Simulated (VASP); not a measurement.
# La3Ag (P1) in VASP: further runs

The runs below take La3Ag through single point, with PBEsol.

All numbers are computed with VASP 6.6.1; they aren't measurements. Logs are shortened: lines on timing, memory, paths and dates and some standing lists are left out, and cuts for length are marked.

**1. The cell of the first run**

The typed cell holds 4 atoms: a = 5.019 Å, b = 5.019 Å, c = 5.019 Å, α = 90.00°, β = 90.00°, γ = 90.00°.

**2. Single point, PBEsol**

Contents of INCAR:

```
PREC     = Accurate       # precision mode
ENCUT    = 520            # plane-wave cutoff, eV
EDIFF    = 1E-7           # SCF threshold, eV
ISMEAR   = -1             # smearing method
SIGMA    = 0.1            # smearing width, eV
LREAL    = F              # projectors in reciprocal space
LASPH    = T              # aspherical terms in the spheres
NELM     = 60             # most SCF steps
ALGO     = Normal         # electronic algorithm
ISIF     = 2              # what is computed and relaxed
LWAVE    = F              # write WAVECAR
LCHARG   = T              # write CHGCAR
GGA      = PS             # functional
LELF     = T              # ELF
LVHAR    = T            
NBANDS   = 30             # bands
```

Contents of KPOINTS:

```
Automatic mesh
0
Gamma
  4 4 4
```

Contents of POSCAR:

```
La3Ag
1.0
    5.0195000000      0.0000000000      0.0000000000
    0.0000000000      5.0195000000      0.0000000000
    0.0000000000      0.0000000000      5.0195000000
La Ag
3 1
Direct
    0.0092958104      0.4872657189      0.4726320285
    0.4990143334      0.0004827016      0.5007393114
    0.5112268274      0.5118939212     -0.0167979546
    0.0132676958      0.0017784544     -0.0120475059
```

Potentials or basis: VASP PAW PBE potentials, release 64 (La, Ag).

On the command line:

```bash
$ cat potpaw_PBE.64/La/POTCAR potpaw_PBE.64/Ag/POTCAR > POTCAR
$ mpirun -np 1 vasp_std > vasp.out
```

OUTCAR:

```text
PREC = Accurate
   ENCUT = 520
   EDIFF = 1E-7
   ISMEAR = -1
   LREAL = F
   LASPH = T
   NELM = 60
   ISIF = 2
   GGA = PS

 ion  position               nearest neighbor table
   1  0.009  0.487  0.473-   4 3.44   2 3.47   3 3.51   3 3.52   2 3.54   4 3.55   4 3.55   2 3.56
                             3 3.58   3 3.60   2 3.64
   2  0.499  0.000  0.501-   3 3.45   4 3.45   1 3.47   3 3.53   1 3.54   4 3.55   4 3.56   1 3.56
                             3 3.57   1 3.64   4 3.65   3 3.65
   3  0.511  0.512  0.983-   2 3.45   4 3.51   1 3.51   4 3.52   1 3.52   2 3.53   2 3.57   4 3.58
                             1 3.58   4 3.59   1 3.60   2 3.65
   4  0.013  0.002  0.988-   1 3.44   2 3.45   3 3.51   3 3.52   2 3.55   1 3.55   1 3.55   2 3.56
                             3 3.58   3 3.59   2 3.65

  LATTYP: Found a simple cubic cell.
 ALAT       =     5.0195000000

  Lattice vectors:

 A1 = (   5.0195000000,   0.0000000000,   0.0000000000)
 A2 = (   0.0000000000,   5.0195000000,   0.0000000000)
 A3 = (   0.0000000000,   0.0000000000,   5.0195000000)

Analysis of symmetry for initial positions (statically):
=====================================================================
 Subroutine PRICEL returns:
 Original cell was already a primitive cell.

 Routine SETGRP: Setting up the symmetry group for a
 simple cubic supercell.

 Subroutine GETGRP returns: Found  1 space group operations
 (whereof  1 operations were pure point group operations)
 out of a pool of 48 trial point group operations.

The static configuration has the point symmetry C_1 .

Analysis of symmetry for dynamics (positions and initial velocities):
=====================================================================
 Subroutine PRICEL returns:
 Original cell was already a primitive cell.

 Routine SETGRP: Setting up the symmetry group for a
 simple cubic supercell.

 Subroutine GETGRP returns: Found  1 space group operations
 (whereof  1 operations were pure point group operations)
 out of a pool of 48 trial point group operations.

The dynamic configuration has the point symmetry C_1 .

 Subroutine INISYM returns: Found  1 space group operations
 (whereof  1 operations are pure point group operations),
 and found     1 'primitive' translations

----------------------------------------------------------------------------------------

                                     Primitive cell

  volume of cell :     126.4682

  direct lattice vectors                    reciprocal lattice vectors
     5.019500000  0.000000000  0.000000000     0.199223030  0.000000000  0.000000000
     0.000000000  5.019500000  0.000000000     0.000000000  0.199223030  0.000000000
     0.000000000  0.000000000  5.019500000     0.000000000  0.000000000  0.199223030

  length of vectors
     5.019500000  5.019500000  5.019500000     0.199223030  0.199223030  0.199223030

  position of ions in fractional coordinates (direct lattice)
     0.009295810  0.487265719  0.472632029
     0.499014333  0.000482702  0.500739311
     0.511226827  0.511893921  0.983202045
     0.013267696  0.001778454  0.987952494

  ion indices of the primitive-cell ions
   primitive index   ion index
                 1           1
                 2           2
                 3           3
                 4           4

----------------------------------------------------------------------------------------

 KPOINTS: Automatic mesh

Automatic generation of k-mesh.
 Grid dimensions read from file:
 generate k-points for:    4    4    4

 Generating k-lattice:

  Cartesian coordinates                     Fractional coordinates (reciprocal lattice)
     0.049805758  0.000000000  0.000000000     0.250000000  0.000000000  0.000000000
     0.000000000  0.049805758  0.000000000     0.000000000  0.250000000  0.000000000
     0.000000000  0.000000000  0.049805758     0.000000000  0.000000000  0.250000000

  Length of vectors
     0.049805758  0.049805758  0.049805758

  Shift w.r.t. Gamma in fractional coordinates (k-lattice)
     0.000000000  0.000000000  0.000000000

 Subroutine IBZKPT returns following result:
 ===========================================

 Found     36 irreducible k-points:

 Following reciprocal coordinates:
            Coordinates               Weight
  0.000000  0.000000  0.000000      1.000000
  0.250000  0.000000  0.000000      2.000000
  0.000000  0.250000  0.000000      2.000000
  0.000000  0.000000  0.250000      2.000000
  0.500000  0.000000  0.000000      1.000000
  0.000000  0.500000  0.000000      1.000000
[... 16 lines left out ...]
  0.250000  0.250000  0.250000      2.000000
 -0.250000  0.250000  0.250000      2.000000
 [... further k-points ...]
   k-points           NKPTS =     36   k-points in BZ     NKDIM =     36   number of bands    NBANDS=     30
   number of dos      NEDOS =    301   number of ions     NIONS =      4
   total plane-waves  NPLWV =  64000
   dimension x,y,z NGX =    40 NGY =   40 NGZ =   40
   dimension x,y,z NGXF=    80 NGYF=   80 NGZF=   80
   ions per type =               3   1
   NGX,Y,Z   is equivalent  to a cutoff of  13.25, 13.25, 13.25 a.u.
   NGXF,Y,Z  is equivalent  to a cutoff of  26.50, 26.50, 26.50 a.u.
 SYSTEM =  unknown system
   PREC   = accura    normal or accurate (medium, high low for compatibility)
   ISTART =      0    job   : 0-new  1-cont  2-samecut
   ICHARG =      2    charge: 1-file 2-atom 10-const
   ISPIN  =      1    spin polarized calculation?
   LNONCOLLINEAR =      F non collinear calculations
   LSORBIT =      F    spin-orbit coupling
   LASPH  =      T    aspherical Exc in radial PAW
   ENCUT  =  520.0 eV  38.22 Ry    6.18 a.u.   9.33  9.33  9.33*2*pi/ulx,y,z
   NELM   =     60;   NELMIN=  2; NELMDL= -5     # of ELM steps
   EDIFF  = 0.1E-06   stopping-criterion for ELM
   LREAL  =      F    real-space projection
   EDIFFG = 0.1E-05   stopping-criterion for IOM
   NSW    =      0    number of steps for IOM
   IBRION =     -1    ionic relax: 0-MD 1-quasi-New 2-CG
   NFREE  =      0    steps in history (QN), initial steepest desc. (CG)
   ISIF   =      2    stress and relaxation
   ISYM   =      2    0-nonsym 1-usesym 2-fastsym
   POTIM  = 0.5000    time-step for ionic-motion
   TEBEG  =    0.0;   TEEND  =   0.0 temperature during run
   PSTRESS=    0.0 pullay stress
   NELECT =      44.0000    total number of electrons
   NUPDOWN=      -1.0000    fix difference up-down
   EMIN   =  10.00;   EMAX   =-10.00  energy-range for DOS
   EFERMI =   0.00;   METHOD = LEGACY
   ISMEAR =    -1;   SIGMA  =   0.10  broadening in eV -4-tet -1-fermi 0-gaus
   EFERMI_NEDOS =   21; number of points for ismear=-14 and -15
   IALGO  =     38    algorithm
   IMIX   =      4    mixing-type and parameters
     AMIX     =   0.40;   BMIX     =  1.00
     AMIX_MAG =   1.60;   BMIX_MAG =  1.00
  volume/ion in A,a.u.               =      31.62       213.36
  Fermi-wavevector in a.u.,A,eV,Ry     =   1.151415  2.175859 18.038016  1.325757
  Thomas-Fermi vector in A             =   2.288073
   LORBIT       =      0    0 simple, 1 ext, 2 COOP (PROOUT), +10 PAW based schemes
   GGA     = PS    functional components
   LHFCALC =     F    Hartree Fock is set to
   AEXX    =    0.0000 exact exchange contribution
   IVDW    =     0    specifies the selected vdW correction
   LEPSILON=     F    determine dielectric tensor
   LRPA    =     F    only Hartree local field effects (RPA)
 non-spin polarized calculation
  energy-cutoff  :      520.00
  volume of cell :      126.47
 maximum number of plane-waves:      3448
 NGX is ok and might be reduce to    40
   NGX = 19   NGY = 19   NGZ = 19

 number of electron      43.9999996 magnetization

 Free energy of the ion-electron system (eV)
  ---------------------------------------------------
  ext. energy  EPLUGINS =         0.00000000
  ---------------------------------------------------
  free energy    TOTEN  =       -19.40879218 eV

  energy without entropy =      -19.24027077  energy(sigma->0) =      -19.32453148

 E-fermi :   7.8178     XC(G=0): -10.1149

 val. band max:        7.8014617794   @ k =   0.0000   0.5000   0.0000
 cond. band min:       7.8219971337   @ k =   0.0000   0.5000   0.5000
 fundamental gap:      0.0205353543
 Fermi energy:         7.8177839800

 k-point     1 :       0.0000    0.0000    0.0000
  band No.  band energies     occupation
      1     -25.0343      2.00000
      2     -24.6773      2.00000
      3     -24.6735      2.00000
      4      -9.2936      2.00000
      5      -9.2830      2.00000
      6      -9.2759      2.00000
[... 22 lines left out ...]
     29       9.7126      0.00000
     30       9.7264      0.00000

 k-point     2 :       0.2500    0.0000    0.0000
  band No.  band energies     occupation
      1     -24.9902      2.00000
      2     -24.7244      2.00000
      3     -24.6718      2.00000
      4      -9.2073      2.00000
      5      -9.1755      2.00000
      6      -9.1065      2.00000
[... 22 lines left out ...]
     29       9.5141      0.00000
     30       9.7122      0.00000

 k-point     3 :       0.0000    0.2500    0.0000
  band No.  band energies     occupation
      1     -24.9896      2.00000
      2     -24.7250      2.00000
      3     -24.6718      2.00000
      4      -9.1989      2.00000
      5      -9.1811      2.00000
      6      -9.1080      2.00000
[... 22 lines left out ...]
     29       9.5115      0.00000
     30       9.6968      0.00000

 k-point     4 :       0.0000    0.0000    0.2500
  band No.  band energies     occupation
      1     -24.9899      2.00000
      2     -24.7265      2.00000
      3     -24.6700      2.00000
      4      -9.1979      2.00000
      5      -9.1781      2.00000
      6      -9.1097      2.00000
[... 22 lines left out ...]
     29       9.5145      0.00000
     30       9.6973      0.00000

 k-point     5 :       0.5000    0.0000    0.0000
  band No.  band energies     occupation
      1     -24.9184      2.00000
      2     -24.7984      2.00000
      3     -24.6710      2.00000
      4      -9.0735      2.00000
      5      -9.0309      2.00000
      6      -8.7159      2.00000
[... 22 lines left out ...]
     29       9.3476      0.00000
     30       9.5230      0.00000
[... 526 lines left out ...]
     29       9.4888      0.00000
     30       9.5670      0.00000

 k-point    22 :       0.5000    0.0000    0.5000
  band No.  band energies     occupation
      1     -24.8216      2.00000
      2     -24.7950      2.00000
      3     -24.7690      2.00000
      4      -9.2380      2.00000
      5      -9.1752      2.00000
      6      -8.6955      2.00000
[... 22 lines left out ...]
     29       9.5047      0.00000
     30       9.5969      0.00000

 k-point    23 :       0.2500    0.2500    0.2500
  band No.  band energies     occupation
      1     -24.9176      2.00000
      2     -24.7401      2.00000
      3     -24.7278      2.00000
      4      -9.4363      2.00000
      5      -8.9091      2.00000
      6      -8.9035      2.00000
[... 22 lines left out ...]
     29       9.5670      0.00000
     30       9.5802      0.00000

 k-point    24 :      -0.2500    0.2500    0.2500
  band No.  band energies     occupation
      1     -24.9176      2.00000
      2     -24.7378      2.00000
      3     -24.7301      2.00000
      4      -9.4326      2.00000
      5      -8.9211      2.00000
      6      -8.9043      2.00000
[... 22 lines left out ...]
     29       9.5499      0.00000
     30       9.5734      0.00000

 [... further k-points ...]
[... 5 lines left out ...]
  --------------------------------------------------------------------------------------
  -------------------------------------------------------------------------------------
  Total       -2.1785307     -2.1446417     -2.1213553     -0.0249206     -0.0181222     -0.0029747
  in kB      -27.5989710    -27.1696449    -26.8746376     -0.3157098     -0.2295829     -0.0376857
  external PRESSURE =     -27.2144178 kB  Pullay stress =       0.0000000 kB

 VOLUME and BASIS-vectors are now :
 -----------------------------------------------------------------------------
  energy-cutoff  :      520.00
  volume of cell :      126.47
      direct lattice vectors                 reciprocal lattice vectors
     5.019500000  0.000000000  0.000000000     0.199223030  0.000000000  0.000000000
     0.000000000  5.019500000  0.000000000     0.000000000  0.199223030  0.000000000
     0.000000000  0.000000000  5.019500000     0.000000000  0.000000000  0.199223030

 POSITION                                       TOTAL-FORCE (eV/Angst)
 -----------------------------------------------------------------------------------
      0.04666      2.44583      2.37238        -0.056469     -0.029460     -0.068800
      2.50480      0.00242      2.51346         0.027417     -0.012445      0.023932
      2.56610      2.56945      4.93518         0.065312      0.052836      0.055709
      0.06660      0.00893      4.95903        -0.036260     -0.010931     -0.010841
 -----------------------------------------------------------------------------------
    total drift:                               -0.000062     -0.000027     -0.000086

  FREE ENERGIE OF THE ION-ELECTRON SYSTEM (eV)
  ---------------------------------------------------
  free  energy   TOTEN  =       -19.4087921823 eV

  energy  without entropy=      -19.2402707721  energy(sigma->0) =      -19.32453148
```

It took 3.2 min on 1 thread of Intel Xeon Platinum 8259CL at 2.50GHz (Skylake/Cascade Lake), shared host; peak memory 0.33 GiB.

What came out:

```yaml
Free_energy: -19.4088 eV
Pressure: -2.7 GPa
Largest_force: 0.101 eV/Å
Band_gap_on_the_k_mesh: zero (bands 22 and 23 overlap by 1.44 eV)
```

Forces on the atoms (eV/Å):
```
La  -0.056 -0.029 -0.069
La   0.027 -0.012  0.024
La   0.065  0.053  0.056
Ag  -0.036 -0.011 -0.011
```

Caveat: the PAW data sets were made with another functional, which shifts forces and pressure a little; spin-orbit coupling is left out, which moves the levels of the heavy elements.

**3. Single point, PBEsol**

Contents of INCAR:

```
PREC = Accurate
ENCUT = 520
EDIFF = 1E-7
ISMEAR = -1
SIGMA = 0.1
LREAL = False
LASPH = True
NELM = 80
ALGO = Normal
ISIF = 2
LWAVE = False
LCHARG = True
GGA = PS
LELF = True
LVHAR = True
NBANDS = 30
```

KPOINTS is that of step 2.

Contents of POSCAR:

```
La3Ag
1.0
    5.0195000000      0.0000000000      0.0000000000
    0.0000000000      5.0195000000      0.0000000000
    0.0000000000      0.0000000000      5.0195000000
La Ag
3 1
Direct
    0.0108252357      0.4846315373      0.4696862538
    0.5002656770      0.0010988609      0.5056767040
    0.5158019785      0.5162316100     -0.0158644216
    0.0059095173     -0.0005418885     -0.0149736300
```

Potentials or basis: VASP PAW PBE potentials, release 64 (La, Ag).

On the command line:

```bash
$ cat potpaw_PBE.64/La/POTCAR potpaw_PBE.64/Ag/POTCAR > POTCAR
$ mpirun -np 1 vasp_std > vasp.out
```

It took 3.1 min on 1 thread of Intel Xeon Platinum 8259CL at 2.50GHz (Skylake/Cascade Lake), shared host; peak memory 0.33 GiB.

Results (log left out):

* Free energy: -19.4136 eV
* Pressure: -2.8 GPa
* Largest force: 0.102 eV/Å
* Band gap on the k mesh: zero (bands 22 and 23 overlap by 1.39 eV)

Forces in eV/Å, atoms in the order of the input:
```
La  -0.047 -0.041 -0.080
La  -0.003 -0.012  0.023
La   0.037  0.048  0.050
Ag   0.013  0.005  0.008
```

Stress tensor (GPa, compression positive):
```
-2.79 -0.01  0.03
-0.01 -2.75 -0.07
 0.03 -0.07 -2.72
```

Levels at points of the mesh, in eV from the Fermi level:
| k point | band 19 | band 20 | band 21 | band 22 | band 23 | band 24 | band 25 | band 26 |
| --- | --- | --- | --- | --- | --- | --- | --- | --- |
| (0.00, 0.00, 0.00) | -2.65 | -0.59 | -0.58 | -0.57 | -0.27 | -0.24 | 1.49 | 1.56 |
| (0.50, 0.00, 0.00) | -1.89 | -1.23 | -0.59 | -0.10 | -0.03 | 1.13 | 1.17 | 1.28 |
| (0.00, 0.50, 0.00) | -1.89 | -1.22 | -0.59 | -0.08 | -0.02 | 1.12 | 1.16 | 1.29 |
| (0.00, 0.00, 0.50) | -1.89 | -1.20 | -0.57 | -0.06 | -0.02 | 1.10 | 1.15 | 1.30 |
| (0.50, 0.50, 0.00) | -0.66 | -0.66 | -0.64 | 0.00 | 0.10 | 0.39 | 0.72 | 1.16 |
| (0.00, 0.50, 0.50) | -0.69 | -0.67 | -0.64 | -0.03 | 0.09 | 0.46 | 0.67 | 1.14 |
| (0.50, 0.00, 0.50) | -0.67 | -0.66 | -0.64 | -0.01 | 0.09 | 0.40 | 0.72 | 1.16 |
| (0.50, 0.50, 0.50) | -0.85 | -0.84 | -0.82 | 1.12 | 1.27 | 1.29 | 1.30 | 1.36 |

Caveat: the PAW data sets were made with another functional, which shifts forces and pressure a little; spin-orbit coupling is left out, which moves the levels of the heavy elements.

The gap in the log of VASP goes by the Fermi energy; the results here count the filled bands.